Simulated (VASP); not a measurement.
# LaAg (Pm-3m) in VASP: single point with PBEsol

Aim: the single point of LaAg with PBEsol.

Everything below comes from runs of VASP 6.6.1. Logs are shortened: lines on timing, memory, paths and dates and some standing lists are left out, and cuts for length are marked.

## Step 1: The cell of the first run

It takes space group Pm-3m (No. 221, cubic). The conventional cell has a = 3.760 Å, b = 3.760 Å, c = 3.760 Å, α = 90.00°, β = 90.00°, γ = 90.00°. Within 4.3 Å of La (site symmetry m-3m) lie 8 Ag at 3.26 Å and 6 La at 3.76 Å. Ag (site symmetry m-3m) has 8 La at 3.26 Å and 6 Ag at 3.76 Å within 4.3 Å.

## Step 2: Single point, PBEsol

The input, INCAR:

```
SYSTEM = LaAg
  ALGO = Normal
  EDIFF = 1E-6
  ENCUT = 520
  GGA = PS
  ISIF = 2
  ISMEAR = -1
  LASPH = .True.
  LCHARG = .True.
  LELF = .True.
  LREAL = .False.
  LVHAR = .True.
  LWAVE = .False.
  NBANDS = 18
  NELM = 100
  PREC = Accurate
  SIGMA = 0.1
```

The input, KPOINTS:

```
k-points
0
Gamma
  8 8 8
  0 0 0
```

The input, POSCAR:

```
LaAg
1.0
    3.7600000000      0.0000000000      0.0000000000
    0.0000000000      3.7600000000      0.0000000000
    0.0000000000      0.0000000000      3.7600000000
La Ag
1 1
Direct
    0.5000000000      0.5000000000      0.5000000000
    0.0000000000      0.0000000000      0.0000000000
```

Potentials or basis: VASP PAW PBE potentials, release 64 (La, Ag).

Command:

```bash
> cat potpaw_PBE.64/La/POTCAR potpaw_PBE.64/Ag/POTCAR > POTCAR
> mpirun -np 1 vasp_std > vasp.out
```

OUTCAR:

```text
SYSTEM = LaAg
   EDIFF = 1E-6
   ENCUT = 520
   GGA = PS
   ISIF = 2
   ISMEAR = -1
   LASPH = .True.
   LREAL = .False.
   NELM = 100
   PREC = Accurate

 ion  position               nearest neighbor table
   1  0.500  0.500  0.500-   2 3.26   2 3.26   2 3.26   2 3.26   2 3.26   2 3.26   2 3.26   2 3.26

   2  0.000  0.000  0.000-   1 3.26   1 3.26   1 3.26   1 3.26   1 3.26   1 3.26   1 3.26   1 3.26

  LATTYP: Found a simple cubic cell.
 ALAT       =     3.7600000000

  Lattice vectors:

 A1 = (   3.7600000000,   0.0000000000,   0.0000000000)
 A2 = (   0.0000000000,   3.7600000000,   0.0000000000)
 A3 = (   0.0000000000,   0.0000000000,   3.7600000000)

Analysis of symmetry for initial positions (statically):
=====================================================================
 Subroutine PRICEL returns:
 Original cell was already a primitive cell.

 Routine SETGRP: Setting up the symmetry group for a
 simple cubic supercell.

 Subroutine GETGRP returns: Found 48 space group operations
 (whereof 48 operations were pure point group operations)
 out of a pool of 48 trial point group operations.

The static configuration has the point symmetry O_h .

Analysis of symmetry for dynamics (positions and initial velocities):
=====================================================================
 Subroutine PRICEL returns:
 Original cell was already a primitive cell.

 Routine SETGRP: Setting up the symmetry group for a
 simple cubic supercell.

 Subroutine GETGRP returns: Found 48 space group operations
 (whereof 48 operations were pure point group operations)
 out of a pool of 48 trial point group operations.

The dynamic configuration has the point symmetry O_h .

 Subroutine INISYM returns: Found 48 space group operations
 (whereof 48 operations are pure point group operations),
 and found     1 'primitive' translations

----------------------------------------------------------------------------------------

                                     Primitive cell

  volume of cell :      53.1574

  direct lattice vectors                    reciprocal lattice vectors
     3.760000000  0.000000000  0.000000000     0.265957447  0.000000000  0.000000000
     0.000000000  3.760000000  0.000000000     0.000000000  0.265957447  0.000000000
     0.000000000  0.000000000  3.760000000     0.000000000  0.000000000  0.265957447

  length of vectors
     3.760000000  3.760000000  3.760000000     0.265957447  0.265957447  0.265957447

  position of ions in fractional coordinates (direct lattice)
     0.500000000  0.500000000  0.500000000
     0.000000000  0.000000000  0.000000000

  ion indices of the primitive-cell ions
   primitive index   ion index
                 1           1
                 2           2

----------------------------------------------------------------------------------------

 KPOINTS: k-points

Automatic generation of k-mesh.
 Grid dimensions read from file:
 generate k-points for:    8    8    8

 Generating k-lattice:

  Cartesian coordinates                     Fractional coordinates (reciprocal lattice)
     0.033244681  0.000000000  0.000000000     0.125000000  0.000000000  0.000000000
     0.000000000  0.033244681  0.000000000     0.000000000  0.125000000  0.000000000
     0.000000000  0.000000000  0.033244681     0.000000000  0.000000000  0.125000000

  Length of vectors
     0.033244681  0.033244681  0.033244681

  Shift w.r.t. Gamma in fractional coordinates (k-lattice)
     0.000000000  0.000000000  0.000000000

 Subroutine IBZKPT returns following result:
 ===========================================

 Found     35 irreducible k-points:

 Following reciprocal coordinates:
            Coordinates               Weight
  0.000000  0.000000  0.000000      1.000000
  0.125000  0.000000  0.000000      6.000000
  0.250000  0.000000  0.000000      6.000000
  0.375000  0.000000  0.000000      6.000000
  0.500000  0.000000  0.000000      3.000000
  0.125000  0.125000  0.000000     12.000000
[... 16 lines left out ...]
  0.375000  0.375000  0.125000     24.000000
  0.500000  0.375000  0.125000     24.000000
 [... further k-points ...]
   k-points           NKPTS =     35   k-points in BZ     NKDIM =     35   number of bands    NBANDS=     18
   number of dos      NEDOS =    301   number of ions     NIONS =      2
   total plane-waves  NPLWV =  21952
   dimension x,y,z NGX =    28 NGY =   28 NGZ =   28
   dimension x,y,z NGXF=    56 NGYF=   56 NGZF=   56
   ions per type =               1   1
   NGX,Y,Z   is equivalent  to a cutoff of  12.38, 12.38, 12.38 a.u.
   NGXF,Y,Z  is equivalent  to a cutoff of  24.76, 24.76, 24.76 a.u.
 SYSTEM =  LaAg
   PREC   = accura    normal or accurate (medium, high low for compatibility)
   ISTART =      0    job   : 0-new  1-cont  2-samecut
   ICHARG =      2    charge: 1-file 2-atom 10-const
   ISPIN  =      1    spin polarized calculation?
   LNONCOLLINEAR =      F non collinear calculations
   LSORBIT =      F    spin-orbit coupling
   LASPH  =      T    aspherical Exc in radial PAW
   ENCUT  =  520.0 eV  38.22 Ry    6.18 a.u.   6.99  6.99  6.99*2*pi/ulx,y,z
   NELM   =    100;   NELMIN=  2; NELMDL= -5     # of ELM steps
   EDIFF  = 0.1E-05   stopping-criterion for ELM
   LREAL  =      F    real-space projection
   EDIFFG = 0.1E-04   stopping-criterion for IOM
   NSW    =      0    number of steps for IOM
   IBRION =     -1    ionic relax: 0-MD 1-quasi-New 2-CG
   NFREE  =      0    steps in history (QN), initial steepest desc. (CG)
   ISIF   =      2    stress and relaxation
   ISYM   =      2    0-nonsym 1-usesym 2-fastsym
   POTIM  = 0.5000    time-step for ionic-motion
   TEBEG  =    0.0;   TEEND  =   0.0 temperature during run
   PSTRESS=    0.0 pullay stress
   NELECT =      22.0000    total number of electrons
   NUPDOWN=      -1.0000    fix difference up-down
   EMIN   =  10.00;   EMAX   =-10.00  energy-range for DOS
   EFERMI =   0.00;   METHOD = LEGACY
   ISMEAR =    -1;   SIGMA  =   0.10  broadening in eV -4-tet -1-fermi 0-gaus
   EFERMI_NEDOS =   21; number of points for ismear=-14 and -15
   IALGO  =     38    algorithm
   IMIX   =      4    mixing-type and parameters
     AMIX     =   0.40;   BMIX     =  1.00
     AMIX_MAG =   1.60;   BMIX_MAG =  1.00
  volume/ion in A,a.u.               =      26.58       179.36
  Fermi-wavevector in a.u.,A,eV,Ry     =   1.220004  2.305473 20.251040  1.488409
  Thomas-Fermi vector in A             =   2.355236
   LORBIT       =      0    0 simple, 1 ext, 2 COOP (PROOUT), +10 PAW based schemes
   GGA     = PS    functional components
   LHFCALC =     F    Hartree Fock is set to
   AEXX    =    0.0000 exact exchange contribution
   IVDW    =     0    specifies the selected vdW correction
   LEPSILON=     F    determine dielectric tensor
   LRPA    =     F    only Hartree local field effects (RPA)
 non-spin polarized calculation
  energy-cutoff  :      520.00
  volume of cell :       53.16
 maximum number of plane-waves:      1472
 NGX is ok and might be reduce to    28
   NGX = 13   NGY = 13   NGZ = 13

 number of electron      21.9999985 magnetization

 Free energy of the ion-electron system (eV)
  ---------------------------------------------------
  ext. energy  EPLUGINS =         0.00000000
  ---------------------------------------------------
  free energy    TOTEN  =        -9.14418778 eV

  energy without entropy =       -9.07752032  energy(sigma->0) =       -9.11085405

 E-fermi :   8.2808     XC(G=0): -10.6530

 val. band max:        8.2303229623   @ k =   0.5000   0.3750   0.1250
 cond. band min:       8.3002195622   @ k =   0.2500   0.0000   0.0000
 fundamental gap:      0.0698965999
 Fermi energy:         8.2808442552

 k-point     1 :       0.0000    0.0000    0.0000
  band No.  band energies     occupation
      1     -24.7248      2.00000
      2      -8.0665      2.00000
      3      -8.0665      2.00000
      4      -8.0665      2.00000
      5       2.9246      2.00000
      6       2.9246      2.00000
[... 10 lines left out ...]
     17      10.0143      0.00000
     18      10.0143      0.00000

 k-point     2 :       0.1250    0.0000    0.0000
  band No.  band energies     occupation
      1     -24.7151      2.00000
      2      -8.1969      2.00000
      3      -8.0578      2.00000
      4      -8.0578      2.00000
      5       2.9592      2.00000
      6       3.0277      2.00000
[... 10 lines left out ...]
     17      10.0361      0.00000
     18      10.0361      0.00000

 k-point     3 :       0.2500    0.0000    0.0000
  band No.  band energies     occupation
      1     -24.6915      2.00000
      2      -8.4947      2.00000
      3      -8.0368      2.00000
      4      -8.0368      2.00000
      5       3.0459      2.00000
      6       3.2744      2.00000
[... 10 lines left out ...]
     17      10.0911      0.00000
     18      10.0913      0.00000

 k-point     4 :       0.3750    0.0000    0.0000
  band No.  band energies     occupation
      1     -24.6676      2.00000
      2      -8.7719      2.00000
      3      -8.0157      2.00000
      4      -8.0157      2.00000
      5       3.1373      2.00000
      6       3.5132      2.00000
[... 375 lines left out ...]
      4      -8.0763      2.00000
      5       3.2365      2.00000
      6       3.2587      2.00000
[... 10 lines left out ...]
     17      10.2486      0.00000
     18      10.3017      0.00000

 k-point    23 :       0.3750    0.3750    0.1250
  band No.  band energies     occupation
      1     -24.6052      2.00000
      2      -8.6469      2.00000
      3      -8.6258      2.00000
      4      -8.0578      2.00000
      5       3.1857      2.00000
      6       3.2081      2.00000
[... 10 lines left out ...]
     17      10.2658      0.00000
     18      10.3500      0.00000

 k-point    24 :       0.5000    0.3750    0.1250
  band No.  band energies     occupation
      1     -24.5960      2.00000
      2      -8.7363      2.00000
      3      -8.6161      2.00000
      4      -8.0450      2.00000
      5       3.1529      2.00000
      6       3.1693      2.00000
[... 10 lines left out ...]
     17      10.3032      0.00000
     18      10.4083      0.00000

 [... further k-points ...]

------------------------ aborting loop because EDIFF is reached ----------------------------------------

  FORCE on cell =-STRESS in cart. coord.  units (eV):
  Direction    XX          YY          ZZ          XY          YZ          ZX
  --------------------------------------------------------------------------------------
  -------------------------------------------------------------------------------------
  Total       -0.1703196     -0.1703196     -0.1703196     -0.0000000      0.0000000      0.0000000
  in kB       -5.1334777     -5.1334777     -5.1334777     -0.0000000      0.0000000      0.0000000
  external PRESSURE =      -5.1334777 kB  Pullay stress =       0.0000000 kB

 VOLUME and BASIS-vectors are now :
 -----------------------------------------------------------------------------
  energy-cutoff  :      520.00
  volume of cell :       53.16
      direct lattice vectors                 reciprocal lattice vectors
     3.760000000  0.000000000  0.000000000     0.265957447  0.000000000  0.000000000
     0.000000000  3.760000000  0.000000000     0.000000000  0.265957447  0.000000000
     0.000000000  0.000000000  3.760000000     0.000000000  0.000000000  0.265957447

 POSITION                                       TOTAL-FORCE (eV/Angst)
 -----------------------------------------------------------------------------------
      1.88000      1.88000      1.88000         0.000000      0.000000      0.000000
      0.00000      0.00000      0.00000         0.000000      0.000000      0.000000
 -----------------------------------------------------------------------------------
    total drift:                               -0.000000      0.000000      0.000000

  FREE ENERGIE OF THE ION-ELECTRON SYSTEM (eV)
  ---------------------------------------------------
  free  energy   TOTEN  =        -9.1441877763 eV

  energy  without entropy=       -9.0775203176  energy(sigma->0) =       -9.11085405
```

Wall time 30 s (1 thread of Intel Xeon Platinum 8375C at 2.90GHz (Ice Lake), shared host); peak memory 0.19 GiB.

Results:

```yaml
Free_energy: -9.1442 eV
Pressure: -0.5 GPa
Band_gap_on_the_k_mesh: zero (band 11 reaches 9.16 eV, above the bottom of band 12 at 6.53 eV)
```

Levels at points of the mesh, in eV from the Fermi level:
```
           k point  band 7  band 8  band 9  band 10  band 11  band 12  band 13  band 14  band 15  band 16
(0.00, 0.00, 0.00)   -5.30   -4.69   -4.69    -4.69     0.17     0.17     1.71     1.71     1.71     1.73
(0.50, 0.00, 0.00)   -4.71   -4.67   -4.64    -2.28    -1.76    -0.15     1.38     1.38     1.68     1.71
(0.50, 0.50, 0.00)   -4.99   -4.99   -4.30    -2.65     0.88     0.92     0.92     1.69     1.72     1.72
(0.50, 0.50, 0.50)   -4.75   -4.29   -4.29    -1.75    -1.75    -1.75     0.12     1.76     1.76     1.76
```

Caveat: the PAW data sets were made with another functional, which shifts forces and pressure a little; spin-orbit coupling is left out, which moves the levels of the heavy elements.
